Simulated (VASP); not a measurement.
Crystal: InCo3N.

```
In Co N
1.0
     3.82710    0.00000    0.00000
     0.00000    3.82710    0.00000
     0.00000    0.00000    3.82710
In Co N
1 3 1
Direct
  0.00000 0.00000 0.00000
  0.00000 0.50000 0.50000
  0.50000 0.00000 0.50000
  0.50000 0.50000 0.00000
  0.50000 0.50000 0.50000
```

The cell comes from a database or a generator and needn't be the stable form of this composition.

Base run:

| Property | Result |
| --- | --- |
| Program | VASP 6.6.1 |
| Functional | r2SCAN |
| Potentials or basis | VASP PAW PBE potentials, release 64 (In_d, Co, N) |
| Cutoff | 520 eV |
| k mesh | 5 × 5 × 5 |
| Occupations | fermi-dirac, width 0.05 eV |
| Spin | collinear spin, ferromagnetic start |
| Starting moments | [0.0, 2.0, 2.0, 2.0, 0.0] μB |

Its results: pressure 0.0 GPa; net moment 3.35 μB per cell; site moments In -0.07; Co +1.14; N +0.14 μB.

Problem. The run is repeated on the same cell with these changes: functional from r2SCAN to RPBE. What comes out?

Solution. Pressure 8.5 GPa; net moment 2.87 μB per cell; site moments In -0.05; Co +0.96; N +0.11 μB.

Caveats: the PAW data sets were made with another functional, which shifts forces and pressure a little.

Wall times with 5 atoms in the input: RPBE band structure, 1.9 min; r2SCAN band structure, 6 min. They ran on one MPI rank of Intel Xeon Platinum 8259CL (Skylake/Cascade Lake). Launch command: `mpirun -np 1 vasp_std > vasp.out`. This isn't a like-for-like benchmark. The hosts were shared with other jobs, which can slow a run.
